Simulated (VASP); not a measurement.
# HgPd (P4/mmm) in VASP: single point with PBEsol

Aim: the single point of HgPd with PBEsol.

Program: VASP 6.6.1. These are calculated values, not measurements. Logs are shortened: lines on timing, memory, paths and dates and some standing lists are left out, and cuts for length are marked.

## (1) The cell of the first run

Symmetry: P4/mmm, No. 123, tetragonal system. Conventional cell: a = 2.916 Å, b = 2.916 Å, c = 3.627 Å, α = 90.00°, β = 90.00°, γ = 90.00°. Within 3.7 Å of Hg (site symmetry 4/mmm) lie 8 Pd at 2.75 Å and 6 Hg at 2.92 to 3.63 Å. Within 3.7 Å of Pd (site symmetry 4/mmm) lie 8 Hg at 2.75 Å and 6 Pd at 2.92 to 3.63 Å.

## (2) Single point, PBEsol (15.42 Å³/atom)

Input file INCAR:

```
SYSTEM = HgPd
PREC = Accurate
ENCUT = 630
EDIFF = 1E-6
ISMEAR = 0
SIGMA = 0.1
LREAL = .FALSE.
LASPH = .TRUE.
NELM = 120
ALGO = Normal
ISIF = 2
LWAVE = .FALSE.
LCHARG = .FALSE.
GGA = PS
NBANDS = 26
GGA_COMPAT = .FALSE.
```

Input file KPOINTS:

```
regular mesh
0
G
  14 14 12
  0 0 0
```

Input file POSCAR:

```
HgPd
1.0
    2.9163290372      0.0000000000      0.0000000000
    0.0000000000      2.9163290372      0.0000000000
    0.0000000000      0.0000000000      3.6265416627
Hg Pd
1 1
Direct
    0.0000000000      0.0000000000      0.0000000000
    0.5000000000      0.5000000000      0.5000000000
```

Potentials or basis: VASP PAW PBE potentials, release 64 (Hg_sv_GW, Pd_sv_GW).

Started as:

```bash
> cat potpaw_PBE.64/Hg_sv_GW/POTCAR potpaw_PBE.64/Pd_sv_GW/POTCAR > POTCAR
> mpirun -np 1 vasp_std > vasp.out
```

OUTCAR:

```text
SYSTEM = HgPd
   PREC = Accurate
   ENCUT = 630
   EDIFF = 1E-6
   ISMEAR = 0
   LREAL = .FALSE.
   LASPH = .TRUE.
   NELM = 120
   ISIF = 2
   GGA = PS

 ion  position               nearest neighbor table
   1  0.000  0.000  0.000-   2 2.75   2 2.75   2 2.75   2 2.75   2 2.75   2 2.75   2 2.75   2 2.75

   2  0.500  0.500  0.500-   1 2.75   1 2.75   1 2.75   1 2.75   1 2.75   1 2.75   1 2.75   1 2.75

  LATTYP: Found a simple tetragonal cell.
 ALAT       =     2.9163290372
 C/A-ratio  =     1.2435296623

  Lattice vectors:

 A1 = (   2.9163290372,   0.0000000000,   0.0000000000)
 A2 = (   0.0000000000,   2.9163290372,   0.0000000000)
 A3 = (   0.0000000000,   0.0000000000,   3.6265416627)

Analysis of symmetry for initial positions (statically):
=====================================================================
 Subroutine PRICEL returns:
 Original cell was already a primitive cell.

 Routine SETGRP: Setting up the symmetry group for a
 simple tetragonal supercell.

 Subroutine GETGRP returns: Found 16 space group operations
 (whereof 16 operations were pure point group operations)
 out of a pool of 16 trial point group operations.

The static configuration has the point symmetry D_4h.

Analysis of symmetry for dynamics (positions and initial velocities):
=====================================================================
 Subroutine PRICEL returns:
 Original cell was already a primitive cell.

 Routine SETGRP: Setting up the symmetry group for a
 simple tetragonal supercell.

 Subroutine GETGRP returns: Found 16 space group operations
 (whereof 16 operations were pure point group operations)
 out of a pool of 16 trial point group operations.

The dynamic configuration has the point symmetry D_4h.

 Subroutine INISYM returns: Found 16 space group operations
 (whereof 16 operations are pure point group operations),
 and found     1 'primitive' translations

----------------------------------------------------------------------------------------

                                     Primitive cell

  volume of cell :      30.8436

  direct lattice vectors                    reciprocal lattice vectors
     2.916329037  0.000000000  0.000000000     0.342896836  0.000000000  0.000000000
     0.000000000  2.916329037  0.000000000     0.000000000  0.342896836  0.000000000
     0.000000000  0.000000000  3.626541663     0.000000000  0.000000000  0.275744798

  length of vectors
[... 80 lines left out ...]
   ENCUT  =  630.0 eV  46.30 Ry    6.80 a.u.   5.97  5.97  7.42*2*pi/ulx,y,z
   NELM   =    120;   NELMIN=  2; NELMDL= -5     # of ELM steps
   EDIFF  = 0.1E-05   stopping-criterion for ELM
   LREAL  =      F    real-space projection
   EDIFFG = 0.1E-04   stopping-criterion for IOM
   NSW    =      0    number of steps for IOM
   IBRION =     -1    ionic relax: 0-MD 1-quasi-New 2-CG
   NFREE  =      0    steps in history (QN), initial steepest desc. (CG)
   ISIF   =      2    stress and relaxation
   ISYM   =      2    0-nonsym 1-usesym 2-fastsym
   POTIM  = 0.5000    time-step for ionic-motion
   TEBEG  =    0.0;   TEEND  =   0.0 temperature during run
   PSTRESS=    0.0 pullay stress
   NELECT =      38.0000    total number of electrons
   NUPDOWN=      -1.0000    fix difference up-down
   EMIN   =  10.00;   EMAX   =-10.00  energy-range for DOS
   EFERMI =   0.00;   METHOD = LEGACY
   ISMEAR =     0;   SIGMA  =   0.10  broadening in eV -4-tet -1-fermi 0-gaus
   EFERMI_NEDOS =   21; number of points for ismear=-14 and -15
   IALGO  =     38    algorithm
   IMIX   =      4    mixing-type and parameters
     AMIX     =   0.40;   BMIX     =  1.00
     AMIX_MAG =   1.60;   BMIX_MAG =  1.00
  volume/ion in A,a.u.               =      15.42       104.07
  Fermi-wavevector in a.u.,A,eV,Ry     =   1.755015  3.316497 41.906993  3.080077
  Thomas-Fermi vector in A             =   2.824843
   LORBIT       =      0    0 simple, 1 ext, 2 COOP (PROOUT), +10 PAW based schemes
   GGA     = PS    functional components
   LHFCALC =     F    Hartree Fock is set to
   AEXX    =    0.0000 exact exchange contribution
   IVDW    =     0    specifies the selected vdW correction
   LEPSILON=     F    determine dielectric tensor
   LRPA    =     F    only Hartree local field effects (RPA)
 non-spin polarized calculation
 Gauss-broadening in eV      SIGMA  =   0.10
  energy-cutoff  :      630.00
  volume of cell :       30.84
 maximum number of plane-waves:      1128
 NGX is ok and might be reduce to    24
   NGX = 11   NGY = 11   NGZ = 15

 number of electron      38.0000009 magnetization

 Free energy of the ion-electron system (eV)
  ---------------------------------------------------
  ext. energy  EPLUGINS =         0.00000000
  ---------------------------------------------------
  free energy    TOTEN  =        -5.43028337 eV

  energy without entropy =       -5.42857986  energy(sigma->0) =       -5.42943162

 E-fermi :   9.9247     XC(G=0): -13.8371

 val. band max:        9.8664834065   @ k =   0.4286   0.1429   0.5000
 cond. band min:       9.9285768098   @ k =   0.1429   0.1429   0.3333
 fundamental gap:      0.0620934033
 Fermi energy:         9.9246614336

 k-point     1 :       0.0000    0.0000    0.0000
  band No.  band energies     occupation
      1    -105.7200      2.00000
      2     -74.5057      2.00000
      3     -53.9999      2.00000
      4     -53.9990      2.00000
      5     -53.9990      2.00000
      6     -40.3253      2.00000
[... 685 lines left out ...]
     25      23.5427      0.00000
     26      24.4000      0.00000

 [... further k-points ...]

------------------------ aborting loop because EDIFF is reached ----------------------------------------

  FORCE on cell =-STRESS in cart. coord.  units (eV):
  Direction    XX          YY          ZZ          XY          YZ          ZX
  --------------------------------------------------------------------------------------
  -------------------------------------------------------------------------------------
  Total        3.4931938      3.4931938      3.5060483      0.0000000     -0.0000000      0.0000000
  in kB      181.4544210    181.4544210    182.1221448      0.0000000     -0.0000000      0.0000000
  external PRESSURE =     181.6769956 kB  Pullay stress =       0.0000000 kB

 VOLUME and BASIS-vectors are now :
 -----------------------------------------------------------------------------
  energy-cutoff  :      630.00
  volume of cell :       30.84
      direct lattice vectors                 reciprocal lattice vectors
     2.916329037  0.000000000  0.000000000     0.342896836  0.000000000  0.000000000
     0.000000000  2.916329037  0.000000000     0.000000000  0.342896836  0.000000000
     0.000000000  0.000000000  3.626541663     0.000000000  0.000000000  0.275744798

 POSITION                                       TOTAL-FORCE (eV/Angst)
 -----------------------------------------------------------------------------------
      0.00000      0.00000      0.00000         0.000000      0.000000      0.000000
      1.45816      1.45816      1.81327         0.000000      0.000000      0.000000
 -----------------------------------------------------------------------------------
    total drift:                                0.000000      0.000000     -0.000000

  FREE ENERGIE OF THE ION-ELECTRON SYSTEM (eV)
  ---------------------------------------------------
  free  energy   TOTEN  =        -5.4302833696 eV

  energy  without entropy=       -5.4285798640  energy(sigma->0) =       -5.42943162
```

OSZICAR:

```text
N       E                     dE             d eps       ncg     rms          rms(c)
DAV:   1     0.979931073311E+03    0.97993E+03   -0.24302E+04 13216   0.245E+03
DAV:   2     0.836567315779E+02   -0.89627E+03   -0.85696E+03 13104   0.949E+02
DAV:   3    -0.272622605982E+01   -0.86383E+02   -0.84555E+02 19934   0.313E+02
DAV:   4    -0.630160604656E+01   -0.35754E+01   -0.35632E+01 18998   0.821E+01
DAV:   5    -0.654389431936E+01   -0.24229E+00   -0.24225E+00 20630   0.178E+01    0.678E+01
DAV:   6    -0.564069251141E+01    0.90320E+00   -0.70316E+00 18492   0.388E+01    0.256E+01
DAV:   7    -0.559411702780E+01    0.46575E-01   -0.27950E+00 19594   0.347E+01    0.193E+01
DAV:   8    -0.543099619506E+01    0.16312E+00   -0.57906E-01 18616   0.128E+01    0.159E+00
DAV:   9    -0.543046441928E+01    0.53178E-03   -0.36935E-02 21028   0.292E+00    0.621E-01
DAV:  10    -0.543038945775E+01    0.74962E-04   -0.13339E-03 19170   0.430E-01    0.588E-01
DAV:  11    -0.543031026743E+01    0.79190E-04   -0.24759E-04 19106   0.340E-01    0.151E-01
DAV:  12    -0.543028251575E+01    0.27752E-04   -0.13865E-04 18398   0.191E-01    0.508E-02
DAV:  13    -0.543028336957E+01   -0.85383E-06   -0.64398E-06 17386   0.347E-02
   1 F= -.54302834E+01 E0= -.54294316E+01  d E =-.170351E-02
```

stdout:

```text
POSCAR found type information on POSCAR HgPd
 POSCAR found :  2 types and       2 ions
 scaLAPACK will be used
 -----------------------------------------------------------------------------
|                                                                             |
|                                                                             |
|     You enforced a specific xc type in the INCAR file but a different       |
|     I HOPE YOU KNOW WHAT YOU ARE DOING!                                     |
|                                                                             |
 -----------------------------------------------------------------------------

 LDA part: xc-table for (Slater+PW92), standard interpolation
 POSCAR, INCAR and KPOINTS ok, starting setup
 FFT: planning ... GRIDC
 FFT: planning ... GRID_SOFT
 FFT: planning ... GRID
 WAVECAR not read
 entering main loop
```

Wall time 2.4 min (1 thread of Intel Xeon Platinum 8488C (Sapphire Rapids), shared host); peak memory 0.45 GiB.

Results:

| Property | Result |
| --- | --- |
| Free energy | -5.4303 eV |
| Pressure | 18.2 GPa |
| Band gap on the k mesh | zero (bands 19 and 20 overlap by 4.34 eV) |

Levels at points of the mesh, in eV from the Fermi level:
| k point | band 16 | band 17 | band 18 | band 19 | band 20 | band 21 | band 22 | band 23 |
| --- | --- | --- | --- | --- | --- | --- | --- | --- |
| (0.00, 0.00, 0.00) | -3.01 | -1.59 | -1.59 | -1.46 | 2.32 | 8.55 | 8.55 | 9.17 |
| (0.50, 0.00, 0.00) | -4.03 | -3.55 | -2.78 | -2.22 | 0.35 | 10.37 | 10.80 | 11.44 |
| (0.50, 0.50, 0.00) | -1.71 | -1.71 | -0.82 | -0.28 | -0.28 | 3.96 | 7.23 | 10.67 |
| (0.00, 0.00, 0.50) | -4.43 | -2.69 | -2.69 | -2.24 | -1.69 | 13.63 | 13.63 | 14.95 |
| (0.50, 0.00, 0.50) | -1.96 | -1.81 | -1.58 | -1.46 | -1.22 | 2.44 | 5.08 | 13.26 |
| (0.50, 0.50, 0.50) | -4.66 | -1.93 | -0.82 | 2.13 | 5.73 | 5.73 | 6.84 | 6.84 |

Caveat: the cell stands under pressure; the PAW data sets were made with another functional, which shifts forces and pressure a little; spin-orbit coupling is left out, which moves the levels of the heavy elements.

The gap in the log of VASP goes by the Fermi energy; the results here count the filled bands.